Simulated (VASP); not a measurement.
# ZrSiS: how numerical settings change the zone-centre modes, part 3 of 3

Aim: test the modes of ZrSiS against the numerical settings. The starting structure is a measured crystal structure from the Crystallography Open Database.

VASP 6.6.1.

Results so far: reference Eg (3) 361.8 cm⁻¹; a 4×4×2 mesh Eg (3) 378.7 cm⁻¹.

### Step 4. Modes with a cutoff of 260 eV

Level of this step: LDA; plane waves and PAW (Zr_sv, S, Si) (VASP).

Against step 2 the input has ENCUT = 260.

INCAR

```
SYSTEM = ZrSiS
PREC = Accurate
ENCUT = 260
EDIFF = 1E-08
NELM = 100
ISMEAR = 0
SIGMA = 0.05
LREAL = .FALSE.
ALGO = Normal
GGA = CA
NBANDS = 28
LASPH = .TRUE.
LORBIT = 11
LWAVE = .FALSE.
LCHARG = .FALSE.
KPAR = 8
IBRION = 6
NFREE = 2
POTIM = 0.015
NSW = 1
ISIF = 2
```

POSCAR

```
ZrSiS
1.0
    3.4962769938      0.0000000000      0.0000000000
    0.0000000000      3.4962769938      0.0000000000
    0.0000000000      0.0000000000      7.9941017458
Zr S Si
2 2 2
Direct
    0.5000000000      0.0000000000      0.7291061012
    0.0000000000      0.5000000000      0.2708938988
    0.5000000000      0.0000000000      0.3797797695
    0.0000000000      0.5000000000      0.6202202305
    0.5000000000      0.5000000000      0.0000000000
    0.0000000000      0.0000000000      0.0000000000
```

KPOINTS

```
Automatic mesh
0
Gamma
8 8 4
0 0 0
```

Potentials, in the order of the species: Zr_sv, S and Si (LDA family, release 64).

The run is started by

```bash
mpirun -np 8 vasp_std
```

The program printed:

```text
[banner, memory and clock lines left out]
running    8 mpi-ranks, on    1 nodes
[...]
[... a notice as in an earlier step ...]

 LDA part: xc-table for (Slater(with rela. corr.)+CA(PZ))
 , standard interpolation
 POSCAR, INCAR and KPOINTS ok, starting setup
[...]
entering main loop
       N       E                     dE             d eps       ncg     rms          rms(c)
DAV:   1     0.203985970521E+03    0.20399E+03   -0.15333E+04  2592   0.881E+02
DAV:   2    -0.316412136796E+02   -0.23563E+03   -0.23053E+03  3116   0.274E+02
DAV:   3    -0.499549756466E+02   -0.18314E+02   -0.18210E+02  4240   0.588E+01
DAV:   4    -0.508111087313E+02   -0.85613E+00   -0.85497E+00  3504   0.125E+01
[...]
DAV:  13    -0.480273317773E+02    0.75075E-07   -0.13726E-06  3680   0.742E-03    0.134E-03
DAV:  14    -0.480273317644E+02    0.12821E-07   -0.10106E-07  3224   0.182E-03    0.676E-04
DAV:  15    -0.480273317643E+02    0.12415E-09   -0.83520E-09  1968   0.542E-04
   1 F= -.48027332E+02 E0= -.48026823E+02  d E =-.101753E-02
[... from here on, the cycles between the ionic steps are left out ...]
   2 F= -.48026093E+02 E0= -.48025585E+02  d E =-.101570E-02
   3 F= -.48026093E+02 E0= -.48025585E+02  d E =-.101569E-02
   4 F= -.48025624E+02 E0= -.48025169E+02  d E =-.910452E-03
   5 F= -.48025484E+02 E0= -.48024915E+02  d E =-.113779E-02
   6 F= -.48026295E+02 E0= -.48025787E+02  d E =-.101560E-02
   7 F= -.48026295E+02 E0= -.48025787E+02  d E =-.101560E-02
   8 F= -.48026169E+02 E0= -.48025653E+02  d E =-.103339E-02
   9 F= -.48026586E+02 E0= -.48026076E+02  d E =-.102008E-02
  10 F= -.48026383E+02 E0= -.48025874E+02  d E =-.101946E-02
  11 F= -.48026383E+02 E0= -.48025874E+02  d E =-.101944E-02
  12 F= -.48026221E+02 E0= -.48025711E+02  d E =-.101974E-02
  13 F= -.48026221E+02 E0= -.48025711E+02  d E =-.101975E-02
 Finite differences progress:
  Degree of freedom:   6/  6
  Displacement:        2/  2
  Total:              12/ 12
```

Wall time 51 s (8 MPI ranks of Intel Xeon 6975P-C (Granite Rapids), shared host); peak memory 2.4 GiB.

From OUTCAR (step 4):

```text
  Total       -0.3326924     -0.2572727     -0.3565938      0.0000000      0.0000000      0.0000000
  in kB       -5.4547152     -4.2181588     -5.8465945      0.0000000      0.0000000      0.0000000
  external PRESSURE =      -5.1731562 kB  Pullay stress =       0.0000000 kB

 POSITION                                       TOTAL-FORCE (eV/Angst)
 -----------------------------------------------------------------------------------
      1.74814      0.00000      5.82855         0.000000      0.000000     -0.058473
      0.00000      1.74814      2.16555         0.000000      0.000000     -0.066563
      1.74814      0.00000      3.03600         0.000000      0.000000     -0.024495
      0.00000      1.74814      4.95810         0.000000      0.000000      0.002667
      1.74814      1.74814     -0.01500         0.000000      0.000000      0.148157
      0.00000      0.00000      0.00000         0.000000      0.000000     -0.001293
 -----------------------------------------------------------------------------------
    total drift:                               -0.000000      0.000000     -0.000039

  FREE ENERGIE OF THE ION-ELECTRON SYSTEM (eV)
  ---------------------------------------------------
  free  energy   TOTEN  =       -48.0262206133 eV

  energy  without entropy=      -48.0252008646  energy(sigma->0) =      -48.02571074

[... 1 part as in an earlier step ...]

[... 2 further parts left out ...]
[key lines of the parts left out:]
E-fermi :  10.2948
```

With a cutoff of 260 eV the modes are at the top Eg (3) 364.9, A2u (2) 347.5 cm⁻¹, at the bottom Eu (1) 198.7, Eg (1) 134.2 cm⁻¹, with 6 more of the listed ones between; the largest shift is +3.1 cm⁻¹, in Eg (3), from the reference.

### Step 5. Modes with a 10×10×6 mesh

Against step 2 the input has a 10×10×6 mesh.

Changes to INCAR since step 4:

```diff
@@ -2,3 +2,3 @@
 PREC = Accurate
-ENCUT = 260
+ENCUT = 450
 EDIFF = 1E-08
```

POSCAR is that of step 4.

KPOINTS

```
Automatic mesh
0
Gamma
10 10 6
0 0 0
```

The run is started by

```bash
mpirun -np 8 vasp_std
```

The program printed:

```text
[... set-up lines as in an earlier step ...]
 entering main loop
       N       E                     dE             d eps       ncg     rms          rms(c)
DAV:   1     0.297502762229E+03    0.29750E+03   -0.20364E+04  4704   0.132E+03
DAV:   2    -0.250382049639E+02   -0.32254E+03   -0.31524E+03  5704   0.353E+02
DAV:   3    -0.495005215874E+02   -0.24462E+02   -0.24229E+02  7780   0.781E+01
DAV:   4    -0.508260241351E+02   -0.13255E+01   -0.13233E+01  6672   0.171E+01
[...]
DAV:  13    -0.480613991152E+02    0.11949E-06   -0.16677E-06  6968   0.811E-03    0.130E-03
DAV:  14    -0.480613990956E+02    0.19636E-07   -0.15650E-07  6020   0.262E-03    0.743E-04
DAV:  15    -0.480613990943E+02    0.12360E-08   -0.12911E-08  3868   0.646E-04
   1 F= -.48061399E+02 E0= -.48060228E+02  d E =-.234166E-02
[... from here on, the cycles between the ionic steps are left out ...]
   2 F= -.48060173E+02 E0= -.48059026E+02  d E =-.229399E-02
   3 F= -.48060173E+02 E0= -.48059026E+02  d E =-.229400E-02
   4 F= -.48058908E+02 E0= -.48057747E+02  d E =-.232197E-02
   5 F= -.48060398E+02 E0= -.48059266E+02  d E =-.226346E-02
   6 F= -.48060366E+02 E0= -.48059201E+02  d E =-.233046E-02
   7 F= -.48060366E+02 E0= -.48059201E+02  d E =-.233045E-02
   8 F= -.48060567E+02 E0= -.48059356E+02  d E =-.242209E-02
   9 F= -.48060333E+02 E0= -.48059208E+02  d E =-.224903E-02
  10 F= -.48060486E+02 E0= -.48059343E+02  d E =-.228715E-02
  11 F= -.48060486E+02 E0= -.48059343E+02  d E =-.228716E-02
  12 F= -.48060315E+02 E0= -.48059147E+02  d E =-.233580E-02
  13 F= -.48060315E+02 E0= -.48059147E+02  d E =-.233579E-02
 Finite differences progress:
  Degree of freedom:   6/  6
  Displacement:        2/  2
  Total:              12/ 12
```

Elapsed: 3.3 min, on 8 MPI ranks; peak memory 5.5 GiB; 26 min of CPU time.

From OUTCAR (step 5):

```text
  Total       -0.0091053      0.0812998     -0.1013628      0.0000000      0.0000000      0.0000000
  in kB       -0.1492878      1.3329651     -1.6619121      0.0000000      0.0000000      0.0000000
  external PRESSURE =      -0.1594116 kB  Pullay stress =       0.0000000 kB

 POSITION                                       TOTAL-FORCE (eV/Angst)
 -----------------------------------------------------------------------------------
      1.74814      0.00000      5.82855         0.000000      0.000000     -0.113172
      0.00000      1.74814      2.16555         0.000000      0.000000     -0.012221
      1.74814      0.00000      3.03600         0.000000      0.000000     -0.002021
      0.00000      1.74814      4.95810         0.000000      0.000000     -0.018599
      1.74814      1.74814     -0.01500         0.000000      0.000000      0.144488
      0.00000      0.00000      0.00000         0.000000      0.000000      0.001526
 -----------------------------------------------------------------------------------
    total drift:                               -0.000000      0.000000      0.000011

  FREE ENERGIE OF THE ION-ELECTRON SYSTEM (eV)
  ---------------------------------------------------
  free  energy   TOTEN  =       -48.0603152438 eV

  energy  without entropy=      -48.0579794492  energy(sigma->0) =      -48.05914735

[... 1 part as in an earlier step ...]

[... 2 further parts left out ...]
[key lines of the parts left out:]
E-fermi :  10.2859
```

With a 10×10×6 mesh the modes are at the top Eg (3) 360.4, A2u (2) 347.5 cm⁻¹, at the bottom Eu (1) 198.0, Eg (1) 130.2 cm⁻¹, with 6 more of the listed ones between; the largest shift is -5.9 cm⁻¹, in B1g, from the reference.

### Step 6. Modes with a smearing width of 0.02 eV

Against step 2 the input has SIGMA = 0.02.

Changes to INCAR since step 5:

```diff
@@ -6,3 +6,3 @@
 ISMEAR = 0
-SIGMA = 0.05
+SIGMA = 0.02
 LREAL = .FALSE.
```

POSCAR is that of step 5.

KPOINTS

```
Automatic mesh
0
Gamma
8 8 4
0 0 0
```

The run is started by

```bash
mpirun -np 8 vasp_std
```

The program printed:

```text
[... set-up lines as in an earlier step ...]
 entering main loop
       N       E                     dE             d eps       ncg     rms          rms(c)
DAV:   1     0.298063974547E+03    0.29806E+03   -0.20470E+04  2520   0.132E+03
DAV:   2    -0.251212402906E+02   -0.32319E+03   -0.31594E+03  3072   0.352E+02
DAV:   3    -0.495049753602E+02   -0.24384E+02   -0.24189E+02  4236   0.782E+01
DAV:   4    -0.508184258698E+02   -0.13135E+01   -0.13106E+01  3632   0.169E+01
[...]
DAV:  13    -0.480625913977E+02    0.10299E-06   -0.16789E-06  3848   0.822E-03    0.129E-03
DAV:  14    -0.480625913755E+02    0.22224E-07   -0.15844E-07  3168   0.265E-03    0.672E-04
DAV:  15    -0.480625913739E+02    0.15139E-08   -0.11439E-08  2012   0.603E-04
   1 F= -.48062591E+02 E0= -.48062581E+02  d E =-.212124E-04
[... from here on, the cycles between the ionic steps are left out ...]
   2 F= -.48061358E+02 E0= -.48061346E+02  d E =-.242353E-04
   3 F= -.48061358E+02 E0= -.48061346E+02  d E =-.242343E-04
   4 F= -.48060883E+02 E0= -.48060878E+02  d E =-.107053E-04
   5 F= -.48060764E+02 E0= -.48060744E+02  d E =-.400391E-04
   6 F= -.48061562E+02 E0= -.48061551E+02  d E =-.213551E-04
   7 F= -.48061562E+02 E0= -.48061551E+02  d E =-.213553E-04
   8 F= -.48061625E+02 E0= -.48061610E+02  d E =-.300943E-04
   9 F= -.48061647E+02 E0= -.48061636E+02  d E =-.214740E-04
  10 F= -.48061644E+02 E0= -.48061627E+02  d E =-.334293E-04
  11 F= -.48061644E+02 E0= -.48061627E+02  d E =-.334295E-04
  12 F= -.48061485E+02 E0= -.48061474E+02  d E =-.229558E-04
  13 F= -.48061485E+02 E0= -.48061474E+02  d E =-.229570E-04
 Finite differences progress:
  Degree of freedom:   6/  6
  Displacement:        2/  2
  Total:              12/ 12
```

Run time: 89 s. Hardware: 8 MPI ranks; peak memory 3.5 GiB; 11 min of CPU time.

OUTCAR, selected parts (step 6):

```text
  Total       -0.0590061      0.0133076      0.0425832      0.0000000      0.0000000      0.0000000
  in kB       -0.9674442      0.2181873      0.6981799      0.0000000      0.0000000      0.0000000
  external PRESSURE =      -0.0170257 kB  Pullay stress =       0.0000000 kB

 POSITION                                       TOTAL-FORCE (eV/Angst)
 -----------------------------------------------------------------------------------
      1.74814      0.00000      5.82855         0.000000      0.000000     -0.058638
      0.00000      1.74814      2.16555         0.000000      0.000000     -0.065341
      1.74814      0.00000      3.03600         0.000000      0.000000     -0.011233
      0.00000      1.74814      4.95810         0.000000      0.000000     -0.010791
      1.74814      1.74814     -0.01500         0.000000      0.000000      0.147482
      0.00000      0.00000      0.00000         0.000000      0.000000     -0.001478
 -----------------------------------------------------------------------------------
    total drift:                               -0.000000      0.000000      0.000022

  FREE ENERGIE OF THE ION-ELECTRON SYSTEM (eV)
  ---------------------------------------------------
  free  energy   TOTEN  =       -48.0614850812 eV

  energy  without entropy=      -48.0614621242  energy(sigma->0) =      -48.06147360

[... 2 parts as in an earlier step ...]

[... 1 further part left out ...]
[key lines of the parts left out:]
E-fermi :  10.2956
```

With a smearing width of 0.02 eV the modes are at the top Eg (3) 365.0, A2u (2) 346.2 cm⁻¹, at the bottom Eu (1) 197.7, Eg (1) 134.5 cm⁻¹, with 6 more of the listed ones between; the largest shift is +3.2 cm⁻¹, in Eg (3), from the reference.

### Step 7. Comparison

| run | Eg (3) | A2u (2) | Eg (2) | B1g | A2u (1) | A1g (1) | Eu (1) | Eg (1) | core minutes |
| --- | --- | --- | --- | --- | --- | --- | --- | --- | --- |
| reference | 361.8 | 345.9 | 326.5 | 309.7 | 279.9 | 210.5 | 197.9 | 133.7 | 16.1 |
| a 4×4×2 mesh | 378.7 | 339.3 | 328.5 | 312.4 | 279.5 | 211.5 | 201.5 | 135.5 | 3.6 |
| a cutoff of 260 eV | 364.9 | 347.5 | 327.8 | 310.6 | 280.3 | 212.2 | 198.7 | 134.2 | 6.8 |
| a 10×10×6 mesh | 360.4 | 347.5 | 321.9 | 303.8 | 281.3 | 205.4 | 198.0 | 130.2 | 26.5 |
| a smearing width of 0.02 eV | 365.0 | 346.2 | 326.9 | 310.1 | 279.7 | 211.3 | 197.7 | 134.5 | 11.9 |

Modes are in cm⁻¹, degenerate ones as one, matched between runs by symmetry and order. A number in brackets counts the listed modes of one symmetry from the lowest. The symmetry labels come from an automatic analysis and can be wrong where levels nearly coincide. Between the highest four and the lowest four, 2 more are left out. Core minutes are wall time times ranks of the run shown, on a shared host.

### Step 8. Results

```
Eg (3), reference                   : 361.8 cm⁻¹
Eg (1), reference                   : 133.7 cm⁻¹
Eg (3), a 4×4×2 mesh                : 378.7 cm⁻¹
Eg (1), a 4×4×2 mesh                : 135.5 cm⁻¹
Eg (3), a cutoff of 260 eV          : 364.9 cm⁻¹
Eg (1), a cutoff of 260 eV          : 134.2 cm⁻¹
Eg (3), a 10×10×6 mesh              : 360.4 cm⁻¹
Eg (1), a 10×10×6 mesh              : 130.2 cm⁻¹
Eg (3), a smearing width of 0.02 eV : 365.0 cm⁻¹
Eg (1), a smearing width of 0.02 eV : 134.5 cm⁻¹
```

In words: The largest change comes with a 4×4×2 mesh: +16.9 cm⁻¹ in Eg (3). On finer settings the modes change by up to -5.9 cm⁻¹ in B1g with a 10×10×6 mesh. Other changes move the modes by more: +16.9 cm⁻¹ in Eg (3) with a 4×4×2 mesh. Further runs on this material are not shown.

[Lines on the potential files, build, host, timing and source positions are cut from VASP's logs without a mark.]

[Logs are printed without paths, hosts, clocks, repeated set-up lines and the standing remarks that a program may print on its own settings, such as how far it seeks lower states.]

[Hosts, paths, dates, database ids (printed as entryN), source tags and the programs' standing remarks are cut or masked in the printed files.]
